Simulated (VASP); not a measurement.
# TiC (Khamrabaevite) under strain, part 5 of 5

How does the pressure of TiC (Khamrabaevite) answer to a change of volume? The bands are shown for each cell. All runs use PBE. Left out of this account: at least 1 further run (fields: a reference on another mesh). The start is a cell from a database of measured crystal structures.

VASP 6.6.1; PBE; plane waves and PAW (Ti_sv, C).

So far, pressure (GPa): step 2 (bands, cell as listed) 1.09; step 4 (cell volume +8.0 %) -15.6; step 5 (bands, sheared, principal strains -4.1, +1.4, +2.9 %) 1.67; step 6 (cell volume -4.0 %) 12.3; step 7 (cell volume -8.0 %) 26.0.

**8. Bands, atoms displaced by up to 0.07 Å**

In the first cell the atoms are moved off their sites at random; since the same shifts repeat in every cell, this is a frozen displacement of whole sublattices.

INCAR reads:

```
SYSTEM = TiC
PREC = Accurate
ENCUT = 520
EDIFF = 1E-06
NELM = 100
ISMEAR = -1
SIGMA = 0.05
LREAL = .FALSE.
ALGO = Normal
GGA = PE
NBANDS = 20
LASPH = .TRUE.
LORBIT = 11
LWAVE = .FALSE.
LCHARG = .FALSE.
KPAR = 2
```

POSCAR reads:

```
TiC
1.0
    0.0000000000      2.1640000000      2.1640000000
    2.1640000000      0.0000000000      2.1640000000
    2.1640000000      2.1640000000      0.0000000000
Ti C
1 1
Direct
    0.0021320000      0.0202170000     -0.0245290000
    0.5019780000      0.5090140000      0.4814570000
```

KPOINTS reads:

```
Automatic mesh
0
Gamma
15 15 15
0 0 0
```

KPOINTS_OPT reads:

```
Line mode
16
Line-mode
Reciprocal
  0.00000000   0.00000000   0.00000000 GAMMA
  0.50000000   0.00000000   0.50000000 X

  0.50000000   0.00000000   0.50000000 X
  0.50000000   0.25000000   0.75000000 W

  0.50000000   0.25000000   0.75000000 W
  0.37500000   0.37500000   0.75000000 K

  0.37500000   0.37500000   0.75000000 K
  0.00000000   0.00000000   0.00000000 GAMMA

  0.00000000   0.00000000   0.00000000 GAMMA
  0.50000000   0.50000000   0.50000000 L

  0.50000000   0.50000000   0.50000000 L
  0.62500000   0.25000000   0.62500000 U

  0.62500000   0.25000000   0.62500000 U
  0.50000000   0.25000000   0.75000000 W

  0.50000000   0.25000000   0.75000000 W
  0.50000000   0.50000000   0.50000000 L

  0.50000000   0.50000000   0.50000000 L
  0.37500000   0.37500000   0.75000000 K

  0.62500000   0.25000000   0.62500000 U
  0.50000000   0.00000000   0.50000000 X
```

Potentials, in the order of the species: Ti_sv and C (PBE family, release 64).

The run is started by

```
$ mpirun -np 2 vasp_std
```

Output:

```text
[... set-up lines as in an earlier step ...]
 entering main loop
       N       E                     dE             d eps       ncg     rms          rms(c)
DAV:   1     0.123049368100E+03    0.12305E+03   -0.69736E+03 67924   0.965E+02
DAV:   2    -0.164812559823E+02   -0.13953E+03   -0.12867E+03 69452   0.274E+02
DAV:   3    -0.241302368992E+02   -0.76490E+01   -0.75032E+01 84508   0.637E+01
DAV:   4    -0.243091215550E+02   -0.17888E+00   -0.17858E+00 79056   0.910E+00
DAV:   5    -0.243122711328E+02   -0.31496E-02   -0.31494E-02 78840   0.113E+00    0.183E+01
DAV:   6    -0.193898904504E+02    0.49224E+01   -0.47992E+00 92108   0.422E+01    0.714E+00
DAV:   7    -0.187416721333E+02    0.64822E+00   -0.12733E+00 82164   0.158E+01    0.495E+00
DAV:   8    -0.187113767571E+02    0.30295E-01   -0.11283E-01 86772   0.305E+00    0.306E+00
DAV:   9    -0.187084266409E+02    0.29501E-02   -0.51464E-02102964   0.274E+00    0.707E-01
DAV:  10    -0.187087108979E+02   -0.28426E-03   -0.73101E-03 71688   0.692E-01    0.693E-01
DAV:  11    -0.187059924061E+02    0.27185E-02   -0.24986E-03 75196   0.765E-01    0.315E-01
DAV:  12    -0.187055428632E+02    0.44954E-03   -0.36790E-04 91772   0.295E-01    0.955E-02
DAV:  13    -0.187055190342E+02    0.23829E-04   -0.65161E-05 69708   0.754E-02    0.176E-02
DAV:  14    -0.187055188689E+02    0.16530E-06   -0.49793E-06 87092   0.366E-02
   1 F= -.18705519E+02 E0= -.18704053E+02  d E =-.293205E-02
 Start KPOINTS_OPT (optional k-point list driver)
k-point batch [1-160\160]
       N       E                     dE             ncg
DAV:   1     0.254222029327E+05   -0.11069E+06     6428
DAV:   2     0.369541656838E+04   -0.21727E+05     6684
DAV:   3     0.257454618186E+04   -0.11209E+04     7960
DAV:   4     0.255304927395E+04   -0.21497E+02     7460
DAV:   5     0.255276926433E+04   -0.28001E+00     7540
DAV:   6     0.255276500856E+04   -0.42558E-02     7684
DAV:   7     0.255276492639E+04   -0.82171E-04     7600
DAV:   8     0.255276492486E+04   -0.15344E-05     6028
DAV:   9     0.255276492467E+04   -0.18941E-06     4564
```

The job ended after 3.7 min (2 MPI ranks of Intel Xeon Platinum 8259CL at 2.50GHz (Skylake/Cascade Lake), shared host; peak memory 2 GiB).

Parts of OUTCAR (step 8):

```text
   NELECT =      16.0000    total number of electrons

 E-fermi :   9.4350

 k-point     1 :       0.0000    0.0000    0.0000
  band No.  band energies     occupation
      1     -47.1378      2.00000
      2     -23.1610      2.00000
      3     -23.1610      2.00000
      4     -23.1609      2.00000
      5      -2.9669      2.00000
      6      10.0967      0.00000
      7      10.1137      0.00000
      8      10.1338      0.00000
      9      10.9158      0.00000
     10      11.0263      0.00000
    ...

  Total        0.1012937      0.1022849      0.1160845      0.0049460      0.0107277     -0.0096039
  in kB        8.0073913      8.0857496      9.1766228      0.3909914      0.8480380     -0.7591987
  external PRESSURE =       8.4232546 kB  Pullay stress =       0.0000000 kB

 POSITION                                       TOTAL-FORCE (eV/Angst)
 -----------------------------------------------------------------------------------
      2.15467      2.11553      0.04836        -0.106921      0.119541     -0.233086
      2.14338      2.12815      2.18779         0.106921     -0.119541      0.233086
 -----------------------------------------------------------------------------------
    total drift:                                0.000033     -0.000037      0.000069

  FREE ENERGIE OF THE ION-ELECTRON SYSTEM (eV)
  ---------------------------------------------------
  free  energy   TOTEN  =       -18.7055188689 eV

  energy  without entropy=      -18.7025868159  energy(sigma->0) =      -18.70405284

[... 5 parts as in an earlier step ...]

[... 12 further parts left out ...]
```

This step gave:

```
irreducible k-points    : 1688
symmetry operations     : 1
free energy (TOTEN)     : -18.71 eV
energy at zero smearing : -18.70 eV
Fermi energy            : 9.435 eV
pressure                : 0.8423 GPa
```

Electronic bands along the path, in eV, zero at the Fermi level; # counts the bands kept in this run:

| point | #1 | #2 | #3 | #4 | #5 | #6 | #7 | #8 |
| --- | --- | --- | --- | --- | --- | --- | --- | --- |
| Γ | -12.40 | 0.66 | 0.68 | 0.70 | 1.48 | 1.59 | 1.73 | 1.85 |
| 0.47 of the way | -11.06 | -3.22 | -0.57 | -0.39 | -0.29 | 2.15 | 3.70 | 3.71 |
| X | -10.12 | -3.43 | -1.64 | -0.03 | 0.00 | 2.73 | 3.53 | 3.53 |
| 0.53 of the way | -9.81 | -3.39 | -2.51 | -1.71 | 1.34 | 3.45 | 3.53 | 4.14 |
| W | -9.52 | -3.15 | -3.14 | -2.69 | 2.80 | 2.80 | 3.54 | 5.13 |
| 0.47 of the way | -9.56 | -3.32 | -3.28 | -2.20 | 2.06 | 3.11 | 3.68 | 5.17 |
| K | -9.59 | -3.47 | -3.34 | -1.72 | 1.47 | 3.15 | 3.84 | 5.44 |
| 0.47 of the way | -10.39 | -3.63 | -2.33 | -2.16 | 1.71 | 2.86 | 3.70 | 4.57 |
| Γ | -12.40 | 0.66 | 0.68 | 0.70 | 1.48 | 1.59 | 1.73 | 1.85 |
| 0.47 of the way | -11.25 | -2.45 | -1.53 | -1.52 | 1.67 | 1.67 | 2.75 | 5.60 |
| L | -8.91 | -5.84 | -2.89 | -2.89 | 2.93 | 2.93 | 4.12 | 7.99 |
| 0.53 of the way | -9.19 | -4.99 | -3.01 | -2.49 | 2.47 | 2.93 | 3.85 | 6.50 |
| U | -9.59 | -3.47 | -3.35 | -1.72 | 1.47 | 3.15 | 3.84 | 5.45 |
| 0.53 of the way | -9.56 | -3.32 | -3.29 | -2.20 | 2.06 | 3.11 | 3.68 | 5.17 |
| W | -9.52 | -3.15 | -3.14 | -2.69 | 2.80 | 2.80 | 3.54 | 5.13 |
| 0.47 of the way | -9.26 | -4.73 | -3.00 | -2.46 | 2.62 | 2.75 | 3.79 | 6.28 |
| L | -8.91 | -5.84 | -2.89 | -2.89 | 2.93 | 2.93 | 4.12 | 7.99 |
| 0.47 of the way | -9.14 | -5.17 | -2.98 | -2.57 | 2.56 | 2.92 | 3.88 | 6.75 |
| K | -9.59 | -3.47 | -3.34 | -1.72 | 1.47 | 3.15 | 3.84 | 5.44 |
| jump to U | -9.59 | -3.47 | -3.35 | -1.72 | 1.47 | 3.15 | 3.84 | 5.45 |
| 0.47 of the way | -9.94 | -3.41 | -2.34 | -0.80 | 0.52 | 3.42 | 3.63 | 3.80 |
| X | -10.12 | -3.43 | -1.64 | -0.03 | 0.00 | 2.73 | 3.53 | 3.53 |

Of the projections kept (Ti, C), the largest for each band there, as a share of the weight inside these atoms' spheres; weight between the spheres isn't counted:

| point | #1 | #2 | #3 | #4 | #5 | #6 | #7 | #8 |
| --- | --- | --- | --- | --- | --- | --- | --- | --- |
| Γ | C 0.69 | Ti 0.97 | Ti 0.98 | Ti 1.00 | Ti 0.59 | Ti 0.61 | C 0.89 | Ti 0.65 |
| X | C 0.69 | C 0.60 | Ti 0.99 | C 0.80 | C 0.79 | Ti 1.00 | Ti 1.00 | Ti 1.00 |
| W | C 0.72 | Ti 0.57 | Ti 0.57 | Ti 0.54 | Ti 0.81 | Ti 0.81 | Ti 1.00 | Ti 0.89 |
| K | C 0.71 | Ti 0.61 | Ti 0.50 | Ti 0.54 | Ti 0.79 | Ti 1.00 | Ti 0.91 | Ti 0.81 |
| Γ | C 0.69 | Ti 0.97 | Ti 0.98 | Ti 1.00 | Ti 0.59 | Ti 0.61 | C 0.89 | Ti 0.65 |
| L | C 0.80 | Ti 0.60 | Ti 0.63 | Ti 0.63 | Ti 0.99 | Ti 0.99 | Ti 0.87 | Ti 0.62 |

The electronic bands as a text plot (rows in eV, shown from -8.0 to 1.9 only):

```
    1.7 |***        *   **   *   ***  *       * *            *
    1.3 |                     ***** **         *
    0.9 |*         *            ** *                          *
    0.5 |**                      ***                           *
    0.1 | **    ***                *                            *
   -0.3 |   ****  *             *   *
   -0.8 | *  *                  *   *                          *
   -1.2 |     **   *           *     *                        *
   -1.6 |  *    **            *                *                *
   -2.0 |         * *   **   * *     **       * *           ** *
   -2.4 |          * * *  *****        *    **   * ***     *
   -2.8 |   *       ***    **         * *****     *  *******  *
   -3.2 |        **********                  ********       *****
   -3.7 |    ****       *    *                 *   *         *
   -4.1 |                *             *      *     *
   -4.5 |                 ***                *              *
   -4.9 |                               *            *     *
   -5.3 |                                   *         *   *
   -5.7 |                                ***           ***
   -6.1 |
   -6.6 |
   -7.0 |
   -7.4 |
   -7.8 |
         Γ       X    W  K        Γ      L     U  W     L   K|U X
```

Force by atom:

| atom | x (eV/Å) | y (eV/Å) | z (eV/Å) | size |
| --- | --- | --- | --- | --- |
| Ti1 | -0.107 | 0.120 | -0.233 | 0.283 |
| C2 | 0.107 | -0.120 | 0.233 | 0.283 |

 The pressure is 0.84 GPa, and the symmetry operations fall from 48 to 1.

**9. The runs together**

```
                                         cell      mesh  pressure (GPa)  gap (eV)
                               cell as listed  15×15×15            1.09      none
                            volume times 1.04  15×15×15           -8.10      none
                            volume times 1.08  15×15×15          -15.63      none
sheared, principal strains -4.1, +1.4, +2.9 %  15×15×15            1.67      none
                            volume times 0.96  15×15×15           12.29      none
                            volume times 0.92  15×15×15           26.03      none
              atoms displaced by up to 0.07 Å  15×15×15            0.84      none
```

**10. Outcome**

```json
{
 "pressure, cell as listed": "1.09 GPa",
 "pressure, volume times 1.04": "-8.10 GPa",
 "pressure, volume times 1.08": "-15.6 GPa",
 "pressure, sheared, principal strains -4.1, +1.4, +2.9 %": "1.67 GPa",
 "pressure, volume times 0.96": "12.3 GPa",
 "pressure, volume times 0.92": "26.0 GPa",
 "pressure, atoms displaced by up to 0.07 Å": "0.842 GPa",
 "bulk modulus at the listed volume, shape and positions held": "256 GPa"
}
```

What this shows: The slope of pressure against ln V at the listed volume gives a bulk modulus of 256 GPa at fixed shape and positions.

[Lines on the potential files, build, host, timing and source positions are cut from VASP's logs without a mark.]

[Logs are printed without paths, hosts, clocks, repeated set-up lines and the standing remarks that a program may print on its own settings, such as how far it seeks lower states.]

[Hosts, paths, dates, database ids (printed as entryN), source tags and the programs' standing remarks are cut or masked in the printed files.]

[A measured line is paired with the nearest computed mode of its activity, which favours agreement.]

[In band tables of VASP the shares of atoms and orbitals are scaled to a sum of 1 inside the atoms' spheres.]
